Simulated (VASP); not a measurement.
# LiPb (Pm-3m) in VASP: a series of runs

Runs on LiPb. Level: LDA. Tasks: single point.

Program: VASP 6.6.1. These are calculated values, not measurements. Logs are shortened: lines on timing, memory, paths and dates and some standing lists are left out, and cuts for length are marked.

### 1 The undisturbed crystal

The structure is cubic, space group Pm-3m (No. 221). Conventional cell: a = 3.522 Å, b = 3.522 Å, c = 3.522 Å, α = 90.00°, β = 90.00°, γ = 90.00°. Li (site symmetry m-3m) has 8 Pb at 3.05 Å as nearest neighbours. Pb (site symmetry m-3m) has 8 Li at 3.05 Å as nearest neighbours.

### 2 Single point, LDA (equal xy, yz and zx shear strains of -2 %)

INCAR reads:

```
PREC = Accurate ; ENCUT = 520
EDIFF = 1E-6 ; ISMEAR = -1
SIGMA = 0.03 ; LREAL = False
LASPH = True ; NELM = 100
ALGO = Normal ; ISIF = 2
LWAVE = False ; LCHARG = False
NBANDS = 16
```

KPOINTS reads:

```
regular mesh
0
Gamma
  10 10 10
```

POSCAR reads:

```
LiPb
1.0
    3.5220000000     -0.0352200000     -0.0352200000
   -0.0352200000      3.5220000000     -0.0352200000
   -0.0352200000     -0.0352200000      3.5220000000
Li Pb
1 1
Direct
    0.5000000000      0.5000000000      0.5000000000
    0.0000000000      0.0000000000      0.0000000000
```

Potentials or basis: VASP PAW LDA potentials, release 64 (Li_sv, Pb_d).

Started as:

```console
$ cat potpaw_LDA.64/Li_sv/POTCAR potpaw_LDA.64/Pb_d/POTCAR > POTCAR
$ mpirun -np 1 vasp_std > vasp.out
```

OUTCAR:

```text
PREC = Accurate
   ENCUT = 520
   EDIFF = 1E-6
   ISMEAR = -1
   LREAL = False
   LASPH = True
   NELM = 100
   ISIF = 2

 ion  position               nearest neighbor table
   1  0.500  0.500  0.500-   2 2.99   2 2.99   2 3.07   2 3.07   2 3.07   2 3.07   2 3.07   2 3.07

   2  0.000  0.000  0.000-   1 2.99   1 2.99   1 3.07   1 3.07   1 3.07   1 3.07   1 3.07   1 3.07

  LATTYP: Found a trigonal (rhomboedric) cell.
 ALAT       =     3.5223521824
 COS(alpha) =    -0.0198960208

  Lattice vectors:

 A1 = (   3.5220000000,  -0.0352200000,  -0.0352200000)
 A2 = (  -0.0352200000,   3.5220000000,  -0.0352200000)
 A3 = (  -0.0352200000,  -0.0352200000,   3.5220000000)

Analysis of symmetry for initial positions (statically):
=====================================================================
 Subroutine PRICEL returns:
 Original cell was already a primitive cell.

 Routine SETGRP: Setting up the symmetry group for a
 trigonal (rhombohedral) supercell.

 Subroutine GETGRP returns: Found 12 space group operations
 (whereof 12 operations were pure point group operations)
 out of a pool of 12 trial point group operations.

The static configuration has the point symmetry D_3d.

Analysis of symmetry for dynamics (positions and initial velocities):
=====================================================================
 Subroutine PRICEL returns:
 Original cell was already a primitive cell.

 Routine SETGRP: Setting up the symmetry group for a
 trigonal (rhombohedral) supercell.

 Subroutine GETGRP returns: Found 12 space group operations
 (whereof 12 operations were pure point group operations)
 out of a pool of 12 trial point group operations.

The dynamic configuration has the point symmetry D_3d.

 Subroutine INISYM returns: Found 12 space group operations
 (whereof 12 operations are pure point group operations),
 and found     1 'primitive' translations

----------------------------------------------------------------------------------------

                                     Primitive cell

  volume of cell :      43.6754

  direct lattice vectors                    reciprocal lattice vectors
     3.522000000 -0.035220000 -0.035220000     0.283986957  0.002868555  0.002868555
    -0.035220000  3.522000000 -0.035220000     0.002868555  0.283986957  0.002868555
    -0.035220000 -0.035220000  3.522000000     0.002868555  0.002868555  0.283986957

  length of vectors
     3.522352182  3.522352182  3.522352182     0.284015930  0.284015930  0.284015930

  position of ions in fractional coordinates (direct lattice)
     0.500000000  0.500000000  0.500000000
     0.000000000  0.000000000  0.000000000

  ion indices of the primitive-cell ions
   primitive index   ion index
                 1           1
                 2           2

----------------------------------------------------------------------------------------

 KPOINTS: regular mesh

Automatic generation of k-mesh.
 Grid dimensions read from file:
 generate k-points for:   10   10   10

 Generating k-lattice:

  Cartesian coordinates                     Fractional coordinates (reciprocal lattice)
     0.028398696  0.000286856  0.000286856     0.100000000  0.000000000  0.000000000
     0.000286856  0.028398696  0.000286856     0.000000000  0.100000000  0.000000000
     0.000286856  0.000286856  0.028398696     0.000000000  0.000000000  0.100000000

  Length of vectors
     0.028401593  0.028401593  0.028401593

  Shift w.r.t. Gamma in fractional coordinates (k-lattice)
     0.000000000  0.000000000  0.000000000

 Subroutine IBZKPT returns following result:
 ===========================================

 Found    116 irreducible k-points:

 Following reciprocal coordinates:
            Coordinates               Weight
  0.000000  0.000000  0.000000      1.000000
  0.100000  0.000000  0.000000      6.000000
  0.200000  0.000000  0.000000      6.000000
  0.300000 -0.000000  0.000000      6.000000
  0.400000 -0.000000 -0.000000      6.000000
  0.500000  0.000000  0.000000      3.000000
[... 16 lines left out ...]
  0.300000  0.300000  0.000000      6.000000
  0.400000  0.300000  0.000000     12.000000
 [... further k-points ...]
   k-points           NKPTS =    116   k-points in BZ     NKDIM =    116   number of bands    NBANDS=     16
   number of dos      NEDOS =    301   number of ions     NIONS =      2
   total plane-waves  NPLWV =  21952
   dimension x,y,z NGX =    28 NGY =   28 NGZ =   28
   dimension x,y,z NGXF=    56 NGYF=   56 NGZF=   56
   ions per type =               1   1
   NGX,Y,Z   is equivalent  to a cutoff of  13.22, 13.22, 13.22 a.u.
   NGXF,Y,Z  is equivalent  to a cutoff of  26.43, 26.43, 26.43 a.u.
 SYSTEM =  unknown system
   PREC   = accura    normal or accurate (medium, high low for compatibility)
   ISTART =      0    job   : 0-new  1-cont  2-samecut
   ICHARG =      2    charge: 1-file 2-atom 10-const
   ISPIN  =      1    spin polarized calculation?
   LNONCOLLINEAR =      F non collinear calculations
   LSORBIT =      F    spin-orbit coupling
   LASPH  =      T    aspherical Exc in radial PAW
   ENCUT  =  520.0 eV  38.22 Ry    6.18 a.u.   6.55  6.55  6.55*2*pi/ulx,y,z
   NELM   =    100;   NELMIN=  2; NELMDL= -5     # of ELM steps
   EDIFF  = 0.1E-05   stopping-criterion for ELM
   LREAL  =      F    real-space projection
   EDIFFG = 0.1E-04   stopping-criterion for IOM
   NSW    =      0    number of steps for IOM
   IBRION =     -1    ionic relax: 0-MD 1-quasi-New 2-CG
   NFREE  =      0    steps in history (QN), initial steepest desc. (CG)
   ISIF   =      2    stress and relaxation
   ISYM   =      2    0-nonsym 1-usesym 2-fastsym
   POTIM  = 0.5000    time-step for ionic-motion
   TEBEG  =    0.0;   TEEND  =   0.0 temperature during run
   PSTRESS=    0.0 pullay stress
   NELECT =      17.0000    total number of electrons
   NUPDOWN=      -1.0000    fix difference up-down
   EMIN   =  10.00;   EMAX   =-10.00  energy-range for DOS
   EFERMI =   0.00;   METHOD = LEGACY
   ISMEAR =    -1;   SIGMA  =   0.03  broadening in eV -4-tet -1-fermi 0-gaus
   EFERMI_NEDOS =   21; number of points for ismear=-14 and -15
   IALGO  =     38    algorithm
   IMIX   =      4    mixing-type and parameters
     AMIX     =   0.40;   BMIX     =  1.00
     AMIX_MAG =   1.60;   BMIX_MAG =  1.00
  volume/ion in A,a.u.               =      21.84       147.37
  Fermi-wavevector in a.u.,A,eV,Ry     =   1.195305  2.258799 19.439389  1.428755
  Thomas-Fermi vector in A             =   2.331274
   LORBIT       =      0    0 simple, 1 ext, 2 COOP (PROOUT), +10 PAW based schemes
   GGA     = CA    functional components
   LHFCALC =     F    Hartree Fock is set to
   AEXX    =    0.0000 exact exchange contribution
   IVDW    =     0    specifies the selected vdW correction
   LEPSILON=     F    determine dielectric tensor
   LRPA    =     F    only Hartree local field effects (RPA)
 non-spin polarized calculation
  energy-cutoff  :      520.00
  volume of cell :       43.68
 maximum number of plane-waves:      1196
 NGX is ok and might be reduce to    28
   NGX = 13   NGY = 13   NGZ = 13

 number of electron      17.0000017 magnetization

 Free energy of the ion-electron system (eV)
  ---------------------------------------------------
  ext. energy  EPLUGINS =         0.00000000
  ---------------------------------------------------
  free energy    TOTEN  =        -6.95551229 eV

  energy without entropy =       -6.95414898  energy(sigma->0) =       -6.95483063

 E-fermi :   5.4288     XC(G=0):  -9.7526

 val. band max:        5.4265956070   @ k =   0.5000   0.5000   0.4000
 cond. band min:       5.4572840693   @ k =  -0.2000  -0.2000   0.1000
 fundamental gap:      0.0306884623
 Fermi energy:         5.4287704252

 k-point     1 :       0.0000    0.0000    0.0000
  band No.  band energies     occupation
      1     -40.2182      2.00000
      2     -11.3729      2.00000
      3     -11.3729      2.00000
      4     -11.1167      2.00000
      5     -11.1145      2.00000
      6     -11.1145      2.00000
[... 8 lines left out ...]
     15      17.9540      0.00000
     16      18.6135      0.00000

 k-point     2 :       0.1000    0.0000    0.0000
  band No.  band energies     occupation
      1     -40.2181      2.00000
      2     -11.3714      2.00000
      3     -11.3510      2.00000
      4     -11.1240      2.00000
      5     -11.1223      2.00000
      6     -11.1145      2.00000
[... 8 lines left out ...]
     15      17.4788      0.00000
     16      18.1073      0.00000

 k-point     3 :       0.2000    0.0000    0.0000
  band No.  band energies     occupation
      1     -40.2177      2.00000
      2     -11.3677      2.00000
      3     -11.2940      2.00000
      4     -11.1445      2.00000
      5     -11.1425      2.00000
      6     -11.1128      2.00000
[... 8 lines left out ...]
     15      16.2046      0.00000
     16      17.2477      0.00000

 k-point     4 :       0.3000   -0.0000    0.0000
  band No.  band energies     occupation
      1     -40.2173      2.00000
      2     -11.3630      2.00000
      3     -11.2243      2.00000
      4     -11.1696      2.00000
      5     -11.1672      2.00000
      6     -11.1105      2.00000
[... 8 lines left out ...]
     15      15.8879      0.00000
     16      16.8422      0.00000

 k-point     5 :       0.4000   -0.0000   -0.0000
  band No.  band energies     occupation
      1     -40.2169      2.00000
      2     -11.3592      2.00000
      3     -11.1908      2.00000
      4     -11.1871      2.00000
      5     -11.1676      2.00000
      6     -11.1087      2.00000
[... 8 lines left out ...]
     15      15.3543      0.00000
     16      15.6566      0.00000

 k-point     6 :       0.5000    0.0000    0.0000
  band No.  band energies     occupation
      1     -40.2167      2.00000
      2     -11.3578      2.00000
      3     -11.1982      2.00000
      4     -11.1947      2.00000
      5     -11.1468      2.00000
      6     -11.1079      2.00000
[... 8 lines left out ...]
     15      15.0294      0.00000
     16      15.1445      0.00000

 k-point     7 :       0.1000    0.1000    0.0000
  band No.  band energies     occupation
      1     -40.2179      2.00000
      2     -11.3599      2.00000
      3     -11.3391      2.00000
      4     -11.1310      2.00000
      5     -11.1233      2.00000
      6     -11.1213      2.00000
[... 8 lines left out ...]
     15      17.2381      0.00000
     16      17.5441      0.00000

 k-point     8 :       0.2000    0.1000   -0.0000
  band No.  band energies     occupation
      1     -40.2176      2.00000
      2     -11.3524      2.00000
      3     -11.2854      2.00000
      4     -11.1518      2.00000
      5     -11.1427      2.00000
      6     -11.1205      2.00000
[... 8 lines left out ...]
     15      16.1200      0.00000
     16      17.0067      0.00000

 k-point     9 :       0.3000    0.1000    0.0000
  band No.  band energies     occupation
      1     -40.2171      2.00000
      2     -11.3472      2.00000
      3     -11.2156      2.00000
      4     -11.1776      2.00000
      5     -11.1674      2.00000
      6     -11.1181      2.00000
[... 8 lines left out ...]
     15      15.9939      0.00000
     16      17.5695      0.00000
[... 172 lines left out ...]
 k-point    19 :       0.5000    0.2000    0.0000
  band No.  band energies     occupation
      1     -40.2162      2.00000
      2     -11.3062      2.00000
      3     -11.2331      2.00000
      4     -11.1922      2.00000
      5     -11.1352      2.00000
      6     -11.1058      2.00000
[... 8 lines left out ...]
     15      17.2912      0.00000
     16      17.9805      0.00000

 k-point    20 :      -0.4000    0.2000    0.0000
  band No.  band energies     occupation
      1     -40.2164      2.00000
      2     -11.3082      2.00000
      3     -11.2252      2.00000
      4     -11.1847      2.00000
      5     -11.1365      2.00000
      6     -11.1265      2.00000
[... 8 lines left out ...]
     15      16.6274      0.00000
     16      18.6731      0.00000

 k-point    21 :      -0.3000    0.2000    0.0000
  band No.  band energies     occupation
      1     -40.2167      2.00000
      2     -11.3145      2.00000
      3     -11.2033      2.00000
      4     -11.1830      2.00000
      5     -11.1649      2.00000
      6     -11.1375      2.00000
[... 8 lines left out ...]
     15      16.1805      0.00000
     16      18.3338      0.00000

 k-point    22 :      -0.2000    0.2000    0.0000
  band No.  band energies     occupation
      1     -40.2172      2.00000
      2     -11.3275      2.00000
      3     -11.2471      2.00000
      4     -11.1754      2.00000
      5     -11.1412      2.00000
      6     -11.1394      2.00000
[... 8 lines left out ...]
     15      15.9839      0.00000
     16      16.7912      0.00000

 k-point    23 :       0.3000    0.3000    0.0000
  band No.  band energies     occupation
      1     -40.2163      2.00000
      2     -11.2902      2.00000
      3     -11.2314      2.00000
      4     -11.1628      2.00000
      5     -11.1614      2.00000
      6     -11.1289      2.00000
[... 8 lines left out ...]
     15      17.8124      0.00000
     16      18.1225      0.00000

 k-point    24 :       0.4000    0.3000    0.0000
  band No.  band energies     occupation
      1     -40.2160      2.00000
      2     -11.2784      2.00000
      3     -11.2555      2.00000
      4     -11.1813      2.00000
      5     -11.1596      2.00000
      6     -11.0767      2.00000
[... 8 lines left out ...]
     15      18.1526      0.00000
     16      18.2771      0.00000

 [... further k-points ...]
[... 5 lines left out ...]
  --------------------------------------------------------------------------------------
  -------------------------------------------------------------------------------------
  Total       -0.5367270     -0.5367270     -0.5367270      0.0904228      0.0904228      0.0904228
  in kB      -19.6891588    -19.6891588    -19.6891588      3.3170457      3.3170457      3.3170457
  external PRESSURE =     -19.6891588 kB  Pullay stress =       0.0000000 kB

 VOLUME and BASIS-vectors are now :
 -----------------------------------------------------------------------------
  energy-cutoff  :      520.00
  volume of cell :       43.68
      direct lattice vectors                 reciprocal lattice vectors
     3.522000000 -0.035220000 -0.035220000     0.283986957  0.002868555  0.002868555
    -0.035220000  3.522000000 -0.035220000     0.002868555  0.283986957  0.002868555
    -0.035220000 -0.035220000  3.522000000     0.002868555  0.002868555  0.283986957

 POSITION                                       TOTAL-FORCE (eV/Angst)
 -----------------------------------------------------------------------------------
      1.72578      1.72578      1.72578        -0.000000     -0.000000      0.000000
      0.00000      0.00000      0.00000         0.000000      0.000000      0.000000
 -----------------------------------------------------------------------------------
    total drift:                               -0.000000      0.000000      0.000000

  FREE ENERGIE OF THE ION-ELECTRON SYSTEM (eV)
  ---------------------------------------------------
  free  energy   TOTEN  =        -6.9555122876 eV

  energy  without entropy=       -6.9541489791  energy(sigma->0) =       -6.95483063
```

Wall time 54 s (1 thread of Intel Xeon Platinum 8375C at 2.90GHz (Ice Lake), shared host); peak memory 0.19 GiB.

What came out:

- Free energy: -6.9555 eV
- Band gap on the k mesh: none (metal or under the smearing width)

Caveat: the cutoff is under 1.25 times the usual one of these potentials, so pressure, stress and relaxed cells hold a basis-set (Pulay) error.

### 3 Single point, LDA (equal xy, yz and zx shear strains of -1 %)

INCAR reads:

```
SYSTEM = LiPb
PREC     = Accurate       ! precision mode
ENCUT    = 520            ! plane-wave cutoff, eV
EDIFF    = 1E-6           ! SCF threshold, eV
ISMEAR   = -1             ! smearing method
SIGMA    = 0.03           ! smearing width, eV
LREAL    = .FALSE.        ! projectors in reciprocal space
LASPH    = .TRUE.         ! aspherical terms in the spheres
NELM     = 60             ! most SCF steps
ALGO     = Normal         ! electronic algorithm
ISIF     = 2              ! what is computed and relaxed
LWAVE    = .FALSE.        ! write WAVECAR
LCHARG   = .FALSE.        ! write CHGCAR
GGA      = CA             ! functional
NBANDS   = 16             ! bands
```

KPOINTS reads:

```
Automatic mesh
0
G
  10 10 10
  0 0 0
```

POSCAR reads:

```
LiPb
1.0
    3.5220000000     -0.0176100000     -0.0176100000
   -0.0176100000      3.5220000000     -0.0176100000
   -0.0176100000     -0.0176100000      3.5220000000
Li Pb
1 1
Direct
    0.5000000000      0.5000000000      0.5000000000
    0.0000000000      0.0000000000      0.0000000000
```

Potentials or basis: VASP PAW LDA potentials, release 64 (Li_sv, Pb_d).

Started as:

```console
$ cat potpaw_LDA.64/Li_sv/POTCAR potpaw_LDA.64/Pb_d/POTCAR > POTCAR
$ mpirun -np 1 vasp_std > vasp.out
```

Run time: 51 s. Hardware: 1 thread of Intel Xeon Platinum 8375C at 2.90GHz (Ice Lake), shared host; peak memory 0.19 GiB.

Results (log left out):

- Free energy: -6.9573 eV
- Band gap on the k mesh: none (metal or under the smearing width)

Levels at points of the mesh, in eV from the Fermi level:
| k point | band 6 | band 7 | band 8 | band 9 | band 10 | band 11 |
| --- | --- | --- | --- | --- | --- | --- |
| (0.00, 0.00, 0.00) | -16.56 | -10.54 | 2.22 | 2.33 | 2.33 | 5.67 |
| (0.50, 0.00, 0.00) | -16.55 | -9.01 | -3.95 | 4.62 | 4.68 | 6.06 |
| (0.50, 0.50, 0.00) | -16.43 | -7.29 | -2.80 | -2.72 | 2.41 | 6.50 |
| (0.50, 0.50, 0.50) | -16.43 | -5.71 | -0.61 | -0.61 | -0.49 | 2.54 |

Caveat: the cutoff is under 1.25 times the usual one of these potentials, so pressure, stress and relaxed cells hold a basis-set (Pulay) error. The run has no spin-orbit coupling, so splittings on Pb are missing.

(Part 1 of 2 ends here.)
